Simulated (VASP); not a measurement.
# NbRu (P4/mmm) in VASP: single point with r2SCAN

Aim: the single point of NbRu with r2SCAN.

Program: VASP 6.6.1. These are calculated values, not measurements. Logs are shortened: lines on timing, memory, paths and dates and some standing lists are left out, and cuts for length are marked.

## 1. The cell of the first run

The typed cell holds 2 atoms: a = 3.240 Å, b = 3.240 Å, c = 3.245 Å, α = 90.00°, β = 90.00°, γ = 90.00°.

## 2. Single point, r2SCAN (strain +0.080 along x and y, -0.040 along z)

File POSCAR:

```
NbRu
1.0
    3.2400000000      0.0000000000      0.0000000000
    0.0000000000      3.2400000000      0.0000000000
    0.0000000000      0.0000000000      3.2448000000
Nb Ru
1 1
Direct
    0.0000000000      0.0000000000      0.0000000000
    0.5000000000      0.5000000000      0.5000000000
```

File INCAR.step1:

```
PREC = Accurate ; ENCUT = 520
ISMEAR = 0 ; SIGMA = 0.15
LREAL = False ; LASPH = True
NELM = 80 ; NBANDS = 20
GGA = PE ; ALGO = Normal
EDIFF = 1E-4 ; LWAVE = True
LCHARG = False
```

File INCAR.step2:

```
PREC = Accurate ; ENCUT = 520
EDIFF = 1E-6 ; ISMEAR = 0
SIGMA = 0.15 ; LREAL = False
LASPH = True ; NELM = 80
ALGO = Normal ; ISIF = 2
LWAVE = False ; LCHARG = True
METAGGA = R2SCAN ; LMIXTAU = True
LELF = True ; LVHAR = True
NBANDS = 20 ; ISTART = 1
```

File KPOINTS:

```
Automatic mesh
0
Gamma
  16 16 14
```

Potentials or basis: VASP PAW PBE potentials, release 64 (Nb_sv, Ru_pv).

Run with:

```
$ cat potpaw_PBE.64/Nb_sv/POTCAR potpaw_PBE.64/Ru_pv/POTCAR > POTCAR
$ cp INCAR.step1 INCAR
$ mpirun -np 1 vasp_std > vasp.out
$ cp INCAR.step2 INCAR
$ mpirun -np 1 vasp_std > vasp.out
```

OUTCAR:

```text
PREC = Accurate
   ENCUT = 520
   EDIFF = 1E-6
   ISMEAR = 0
   LREAL = False
   LASPH = True
   NELM = 80
   ISIF = 2
   METAGGA = R2SCAN
   ISTART = 1

 ion  position               nearest neighbor table
   1  0.000  0.000  0.000-   2 2.81   2 2.81   2 2.81   2 2.81   2 2.81   2 2.81   2 2.81   2 2.81

   2  0.500  0.500  0.500-   1 2.81   1 2.81   1 2.81   1 2.81   1 2.81   1 2.81   1 2.81   1 2.81

  LATTYP: Found a simple tetragonal cell.
 ALAT       =     3.2400000000
 C/A-ratio  =     1.0014814815

  Lattice vectors:

 A1 = (   3.2400000000,   0.0000000000,   0.0000000000)
 A2 = (   0.0000000000,   3.2400000000,   0.0000000000)
 A3 = (   0.0000000000,   0.0000000000,   3.2448000000)

Analysis of symmetry for initial positions (statically):
=====================================================================
 Subroutine PRICEL returns:
 Original cell was already a primitive cell.

 Routine SETGRP: Setting up the symmetry group for a
 simple tetragonal supercell.

 Subroutine GETGRP returns: Found 16 space group operations
 (whereof 16 operations were pure point group operations)
 out of a pool of 16 trial point group operations.

The static configuration has the point symmetry D_4h.

Analysis of symmetry for dynamics (positions and initial velocities):
=====================================================================
 Subroutine PRICEL returns:
 Original cell was already a primitive cell.

 Routine SETGRP: Setting up the symmetry group for a
 simple tetragonal supercell.

 Subroutine GETGRP returns: Found 16 space group operations
 (whereof 16 operations were pure point group operations)
 out of a pool of 16 trial point group operations.

The dynamic configuration has the point symmetry D_4h.

 Subroutine INISYM returns: Found 16 space group operations
 (whereof 16 operations are pure point group operations),
 and found     1 'primitive' translations

----------------------------------------------------------------------------------------

                                     Primitive cell

  volume of cell :      34.0626

  direct lattice vectors                    reciprocal lattice vectors
     3.240000000  0.000000000  0.000000000     0.308641975  0.000000000  0.000000000
     0.000000000  3.240000000  0.000000000     0.000000000  0.308641975  0.000000000
     0.000000000  0.000000000  3.244800000     0.000000000  0.000000000  0.308185404
[... 79 lines left out ...]
   LNONCOLLINEAR =      F non collinear calculations
   LSORBIT =      F    spin-orbit coupling
   LASPH  =      T    aspherical Exc in radial PAW
   ENCUT  =  520.0 eV  38.22 Ry    6.18 a.u.   6.02  6.02  6.03*2*pi/ulx,y,z
   NELM   =     80;   NELMIN=  2; NELMDL=  0     # of ELM steps
   EDIFF  = 0.1E-05   stopping-criterion for ELM
   LREAL  =      F    real-space projection
   EDIFFG = 0.1E-04   stopping-criterion for IOM
   NSW    =      0    number of steps for IOM
   IBRION =     -1    ionic relax: 0-MD 1-quasi-New 2-CG
   NFREE  =      0    steps in history (QN), initial steepest desc. (CG)
   ISIF   =      2    stress and relaxation
   ISYM   =      2    0-nonsym 1-usesym 2-fastsym
   POTIM  = 0.5000    time-step for ionic-motion
   TEBEG  =    0.0;   TEEND  =   0.0 temperature during run
   PSTRESS=    0.0 pullay stress
   NELECT =      27.0000    total number of electrons
   NUPDOWN=      -1.0000    fix difference up-down
   EMIN   =  10.00;   EMAX   =-10.00  energy-range for DOS
   EFERMI =   0.00;   METHOD = LEGACY
   ISMEAR =     0;   SIGMA  =   0.15  broadening in eV -4-tet -1-fermi 0-gaus
   EFERMI_NEDOS =   21; number of points for ismear=-14 and -15
   IALGO  =     38    algorithm
   IMIX   =      4    mixing-type and parameters
     AMIX     =   0.40;   BMIX     =  1.00
     AMIX_MAG =   1.60;   BMIX_MAG =  1.00
  volume/ion in A,a.u.               =      17.03       114.93
  Fermi-wavevector in a.u.,A,eV,Ry     =   1.515084  2.863094 31.231903  2.295480
  Thomas-Fermi vector in A             =   2.624655
   LORBIT       =      0    0 simple, 1 ext, 2 COOP (PROOUT), +10 PAW based schemes
   METAGGA = R2SCAN    functional components
   LHFCALC =     F    Hartree Fock is set to
   AEXX    =    0.0000 exact exchange contribution
   IVDW    =     0    specifies the selected vdW correction
   LEPSILON=     F    determine dielectric tensor
   LRPA    =     F    only Hartree local field effects (RPA)
 non-spin polarized calculation
 Gauss-broadening in eV      SIGMA  =   0.15
  energy-cutoff  :      520.00
  volume of cell :       34.06
 maximum number of plane-waves:       936
   NGX = 13   NGY = 13   NGZ = 13

 number of electron      27.0000008 magnetization

 Free energy of the ion-electron system (eV)
  ---------------------------------------------------
  ext. energy  EPLUGINS =         0.00000000
  ---------------------------------------------------
  free energy    TOTEN  =       -50.57365745 eV

  energy without entropy =      -50.53325421  energy(sigma->0) =      -50.55345583

 E-fermi :  11.5132     XC(G=0): -13.9325

 val. band max:       11.5113969104   @ k =   0.5000   0.3750   0.0000
 cond. band min:      11.5154485108   @ k =   0.1875   0.0625   0.2857
 fundamental gap:      0.0040516004
 Fermi energy:        11.5131522888

 k-point     1 :       0.0000    0.0000    0.0000
  band No.  band energies     occupation
      1     -46.1238      2.00000
      2     -32.9309      2.00000
      3     -32.9309      2.00000
      4     -32.9302      2.00000
      5     -21.2631      2.00000
      6     -21.2614      2.00000
[... 541 lines left out ...]
     19      15.5204      0.00000
     20      19.9818      0.00000

 [... further k-points ...]

------------------------ aborting loop because EDIFF is reached ----------------------------------------

  FORCE on cell =-STRESS in cart. coord.  units (eV):
  Direction    XX          YY          ZZ          XY          YZ          ZX
  --------------------------------------------------------------------------------------
  -------------------------------------------------------------------------------------
  Total       -3.4168285     -3.4168285     -3.3551489      0.0000000      0.0000000     -0.0000000
  in kB     -160.7147785   -160.7147785   -157.8136013      0.0000000      0.0000000     -0.0000000
  external PRESSURE =    -159.7477194 kB  Pullay stress =       0.0000000 kB

 VOLUME and BASIS-vectors are now :
 -----------------------------------------------------------------------------
  energy-cutoff  :      520.00
  volume of cell :       34.06
      direct lattice vectors                 reciprocal lattice vectors
     3.240000000  0.000000000  0.000000000     0.308641975  0.000000000  0.000000000
     0.000000000  3.240000000  0.000000000     0.000000000  0.308641975  0.000000000
     0.000000000  0.000000000  3.244800000     0.000000000  0.000000000  0.308185404

 POSITION                                       TOTAL-FORCE (eV/Angst)
 -----------------------------------------------------------------------------------
      0.00000      0.00000      0.00000         0.000000      0.000000      0.000000
      1.62000      1.62000      1.62240         0.000000      0.000000      0.000000
 -----------------------------------------------------------------------------------
    total drift:                                0.000000      0.000000     -0.000000

  FREE ENERGIE OF THE ION-ELECTRON SYSTEM (eV)
  ---------------------------------------------------
  free  energy   TOTEN  =       -50.5736574461 eV

  energy  without entropy=      -50.5332542113  energy(sigma->0) =      -50.55345583
```

Run time: 7 min. Hardware: 1 thread of Intel Xeon Platinum 8488C (Sapphire Rapids), shared host; peak memory 0.35 GiB.

What came out:

- Free energy: -50.5737 eV
- Pressure: -16.0 GPa
- Band gap on the k mesh: zero (an odd number of electrons rules out a gap without spin polarisation)

Caveat: the cell differs from its parent crystal (strain +0.080 along x and y, -0.040 along z); the cell stands under tension; the PAW data sets were made with another functional, which shifts forces and pressure a little.
